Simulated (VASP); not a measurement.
# CuS (I-4m2) in VASP: notebook, part 2 of 2

VASP 6.6.1.

### 3 Single point, PBEsol (strain +0.080 along x and y, -0.080 along z, atoms carried along)

Input file INCAR:

```
SYSTEM = CuS
PREC = Accurate
ENCUT = 520
EDIFF = 1E-6
ISMEAR = 0
SIGMA = 0.15
LREAL = .FALSE.
LASPH = .TRUE.
NELM = 100
ALGO = Fast
ISIF = 2
LWAVE = .FALSE.
LCHARG = .FALSE.
GGA = PS
NBANDS = 16
```

Input file KPOINTS:

```
Automatic mesh
0
G
  16 16 16
  0 0 0
```

Input file POSCAR:

```
CuS
1.0
    0.0000000000      2.7864325224      2.3736277042
    2.7864325224      0.0000000000      2.3736277042
    2.7864325224      2.7864325224      0.0000000000
Cu S
1 1
Direct
    0.2500000000      0.2500000000      0.2500000000
    0.0000000000      0.0000000000      0.0000000000
```

Potentials or basis: VASP PAW PBE potentials, release 64 (Cu, S).

Run with:

```console
> cat potpaw_PBE.64/Cu/POTCAR potpaw_PBE.64/S/POTCAR > POTCAR
> mpirun -np 1 vasp_std > vasp.out
```

OUTCAR:

```text
SYSTEM = CuS
   PREC = Accurate
   ENCUT = 520
   EDIFF = 1E-6
   ISMEAR = 0
   LREAL = .FALSE.
   LASPH = .TRUE.
   NELM = 100
   ISIF = 2
   GGA = PS

 ion  position               nearest neighbor table
   1  0.250  0.250  0.250-   2 2.30   2 2.30   2 2.30   2 2.30
   2  0.000  0.000  0.000-   1 2.30   1 2.30   1 2.30   1 2.30

  LATTYP: Found a body centered tetragonal cell.
 ALAT       =     3.9406106638
 C/A-ratio  =     1.2047004420

  Lattice vectors:

 A1 = (   0.0000000000,  -2.7864325224,  -2.3736277042)
 A2 = (   0.0000000000,   2.7864325224,  -2.3736277042)
 A3 = (   2.7864325224,   0.0000000000,   2.3736277042)

Analysis of symmetry for initial positions (statically):
=====================================================================
 Subroutine PRICEL returns:
 Original cell was already a primitive cell.

 Routine SETGRP: Setting up the symmetry group for a
 body centered tetragonal supercell.

 Subroutine GETGRP returns: Found  8 space group operations
 (whereof  8 operations were pure point group operations)
 out of a pool of 16 trial point group operations.

The static configuration has the point symmetry D_2d.

Analysis of symmetry for dynamics (positions and initial velocities):
[... 163 lines left out ...]
 val. band max:        3.7568108188   @ k =  -0.4375   0.3125   0.2500
 cond. band min:       3.7616617113   @ k =  -0.4375   0.2500   0.1875
 fundamental gap:      0.0048508925
 Fermi energy:         3.7597174326

 k-point     1 :       0.0000    0.0000    0.0000
  band No.  band energies     occupation
      1      -9.6804      2.00000
      2      -0.0802      2.00000
      3      -0.0802      2.00000
      4      -0.0323      2.00000
      5       1.2408      2.00000
      6       1.5004      2.00000
[... 433 lines left out ...]
      3      -0.0721      2.00000
      4       0.0140      2.00000
      5       1.2359      2.00000
      6       1.4925      2.00000
[... 8 lines left out ...]
     15      15.6144      0.00000
     16      17.7953      0.00000

 [... further k-points ...]

------------------------ aborting loop because EDIFF is reached ----------------------------------------

  FORCE on cell =-STRESS in cart. coord.  units (eV):
  Direction    XX          YY          ZZ          XY          YZ          ZX
  --------------------------------------------------------------------------------------
  -------------------------------------------------------------------------------------
  Total       -2.0631153     -2.0631153     -1.0693551      0.0000000      0.0000000     -0.0000000
  in kB      -89.6797586    -89.6797586    -46.4828650      0.0000000      0.0000000     -0.0000000
  external PRESSURE =     -75.2807941 kB  Pullay stress =       0.0000000 kB

 VOLUME and BASIS-vectors are now :
 -----------------------------------------------------------------------------
  energy-cutoff  :      520.00
  volume of cell :       36.86
      direct lattice vectors                 reciprocal lattice vectors
     0.000000000  2.786432522  2.373627704    -0.179440914  0.179440914  0.210648030
     2.786432522  0.000000000  2.373627704     0.179440914 -0.179440914  0.210648030
     2.786432522  2.786432522  0.000000000     0.179440914  0.179440914 -0.210648030

 POSITION                                       TOTAL-FORCE (eV/Angst)
 -----------------------------------------------------------------------------------
      1.39322      1.39322      1.18681        -0.000000      0.000000      0.000000
      0.00000      0.00000      0.00000         0.000000     -0.000000      0.000000
 -----------------------------------------------------------------------------------
    total drift:                               -0.000002     -0.000002     -0.000007

  FREE ENERGIE OF THE ION-ELECTRON SYSTEM (eV)
  ---------------------------------------------------
  free  energy   TOTEN  =        -9.0022909233 eV

  energy  without entropy=       -8.9830830542  energy(sigma->0) =       -8.99268699
```

OSZICAR:

```text
N       E                     dE             d eps       ncg     rms          rms(c)
DAV:   1     0.825887805919E+02    0.82589E+02   -0.71903E+03 11208   0.126E+03
DAV:   2    -0.497372730825E+01   -0.87563E+02   -0.78126E+02 12312   0.237E+02
DAV:   3    -0.107253628315E+02   -0.57516E+01   -0.55418E+01 14672   0.604E+01
DAV:   4    -0.108571472114E+02   -0.13178E+00   -0.13164E+00 12944   0.869E+00
DAV:   5    -0.108616756208E+02   -0.45284E-02   -0.45278E-02 15928   0.180E+00    0.117E+01
RMM:   6    -0.112220976304E+02   -0.36042E+00   -0.18139E+01 13601   0.659E+01    0.106E+01
RMM:   7    -0.899233517947E+01    0.22298E+01   -0.49206E+00 12979   0.352E+01    0.268E+00
RMM:   8    -0.899986443787E+01   -0.75293E-02   -0.12722E-01 14649   0.605E+00    0.693E-01
RMM:   9    -0.900196205925E+01   -0.20976E-02   -0.25389E-02 16366   0.106E+00    0.207E-01
RMM:  10    -0.900224866537E+01   -0.28661E-03   -0.36517E-03 17142   0.479E-01    0.824E-02
RMM:  11    -0.900246958548E+01   -0.22092E-03   -0.54675E-04 14507   0.305E-01    0.127E-01
RMM:  12    -0.900228194678E+01    0.18764E-03   -0.22175E-04 15165   0.228E-01    0.205E-02
RMM:  13    -0.900228983021E+01   -0.78834E-05   -0.83584E-05 16300   0.664E-02    0.118E-02
RMM:  14    -0.900229104759E+01   -0.12174E-05   -0.13048E-05 15858   0.347E-02    0.101E-02
RMM:  15    -0.900229092328E+01    0.12431E-06   -0.16901E-06 11083   0.134E-02
   1 F= -.90022909E+01 E0= -.89926870E+01  d E =-.192079E-01
```

stdout:

```text
POSCAR found type information on POSCAR CuS
 POSCAR found :  2 types and       2 ions
 scaLAPACK will be used
 -----------------------------------------------------------------------------
|                                                                             |
|                                                                             |
|     You enforced a specific xc type in the INCAR file but a different       |
|     I HOPE YOU KNOW WHAT YOU ARE DOING!                                     |
|                                                                             |
 -----------------------------------------------------------------------------

 LDA part: xc-table for (Slater+PW92), standard interpolation
 POSCAR, INCAR and KPOINTS ok, starting setup
 FFT: planning ... GRIDC
 FFT: planning ... GRID_SOFT
 FFT: planning ... GRID
 WAVECAR not read
 entering main loop
WARNING in EDDRMM: call to ZHEGV failed, returncode =   6  3     15
```

It took 2.2 min on 1 thread of Intel Xeon Platinum 8488C (Sapphire Rapids), shared host; peak memory 0.31 GiB.

What came out:

```
Free energy            : -9.0023 eV
Pressure               : -7.5 GPa
Band gap on the k mesh : none (metal or under the smearing width)
```

Levels at points of the mesh, in eV from the Fermi level:
| k point | band 6 | band 7 | band 8 | band 9 | band 10 | band 11 | band 12 | band 13 |
| --- | --- | --- | --- | --- | --- | --- | --- | --- |
| (0.00, 0.00, 0.00) | -2.26 | 0.96 | 0.96 | 1.18 | 3.02 | 7.29 | 7.29 | 7.60 |
| (0.50, 0.00, 0.00) | -2.31 | -2.15 | -0.15 | 0.31 | 4.07 | 7.01 | 8.88 | 9.61 |
| (0.50, 0.50, 0.00) | -2.23 | -1.70 | -1.55 | -1.55 | 3.61 | 4.17 | 12.89 | 12.89 |
| (0.50, 0.00, 0.50) | -2.29 | -2.04 | -1.54 | -0.88 | 4.42 | 5.76 | 10.96 | 12.10 |

Caveat: the PAW data sets were made with another functional, which shifts forces and pressure a little; the run has no spin polarisation.

### 4 Single point, PBEsol (strain +0.080 along x and y, +0.000 along z, atoms carried along)

Input file INCAR:

```
SYSTEM = CuS
PREC     = Accurate       ! precision mode
ENCUT    = 520            ! plane-wave cutoff, eV
EDIFF    = 1E-7           ! SCF threshold, eV
ISMEAR   = 0              ! smearing method
SIGMA    = 0.15           ! smearing width, eV
LREAL    = .FALSE.        ! projectors in reciprocal space
LASPH    = .TRUE.         ! aspherical terms in the spheres
NELM     = 100            ! most SCF steps
ALGO     = Fast           ! electronic algorithm
ISIF     = 2              ! what is computed and relaxed
LWAVE    = .FALSE.        ! write WAVECAR
LCHARG   = .FALSE.        ! write CHGCAR
GGA      = PS             ! functional
NBANDS   = 16             ! bands
```

Input file KPOINTS:

```
regular mesh
0
G
  16 16 16
  0 0 0
```

Input file POSCAR:

```
CuS
1.0
    0.0000000000      2.7864325224      2.5800301133
    2.7864325224      0.0000000000      2.5800301133
    2.7864325224      2.7864325224      0.0000000000
Cu S
1 1
Direct
    0.2500000000      0.2500000000      0.2500000000
    0.0000000000      0.0000000000      0.0000000000
```

Run with:

```console
> cat potpaw_PBE.64/Cu/POTCAR potpaw_PBE.64/S/POTCAR > POTCAR
> mpirun -np 1 vasp_std > vasp.out
```

It took 2.8 min on 1 thread of Intel Xeon Platinum 8488C (Sapphire Rapids), shared host; peak memory 0.33 GiB.

It converged, with:

- Free energy: -8.8569 eV
- Pressure: -11.2 GPa
- Band gap on the k mesh: none (metal or under the smearing width)

Stress tensor (GPa, compression positive):
```
-11.98   0.00   0.00
  0.00 -11.98   0.00
  0.00   0.00  -9.75
```

Levels at points of the mesh, in eV from the Fermi level:
| k point | band 7 | band 8 | band 9 | band 10 | band 11 | band 12 |
| --- | --- | --- | --- | --- | --- | --- |
| (0.00, 0.00, 0.00) | 0.94 | 0.94 | 1.07 | 2.69 | 7.20 | 7.20 |
| (0.50, 0.00, 0.00) | -1.99 | -0.01 | 0.21 | 4.11 | 7.35 | 8.12 |
| (0.50, 0.50, 0.00) | -1.70 | -1.30 | -1.30 | 3.93 | 4.65 | 11.63 |
| (0.50, 0.00, 0.50) | -1.87 | -1.30 | -1.02 | 4.28 | 5.35 | 10.74 |

Caveat: the PAW data sets were made with another functional, which shifts forces and pressure a little; the run has no spin polarisation.

### 5 Overview

```csv
cell,further INCAR settings,gap on the mesh (eV),pressure (GPa)
"strain -0.080 along x and y, +0.080 along z, atoms carried along",ALGO = Fast; EDIFF = 1e-07; NBANDS = 16,none,6.8
"strain +0.080 along x and y, -0.080 along z, atoms carried along",ALGO = Fast; EDIFF = 1e-06; NBANDS = 16,none,-7.5
"strain +0.080 along x and y, +0.000 along z, atoms carried along",ALGO = Fast; EDIFF = 1e-07; NBANDS = 16,none,-11.2
```

Alike in all rows: task single point; level PBEsol; potentials or basis VASP PAW PBE potentials, release 64 (Cu, S); no spin polarisation; k mesh 16 × 16 × 16; cutoff (eV) 520; smearing gaussian 0.15 eV.

Caveats: the PAW data sets were made with another functional, which shifts forces and pressure a little; the run has no spin polarisation.

Total energies depend on the potentials used, so only differences within one code and one set of settings carry meaning.
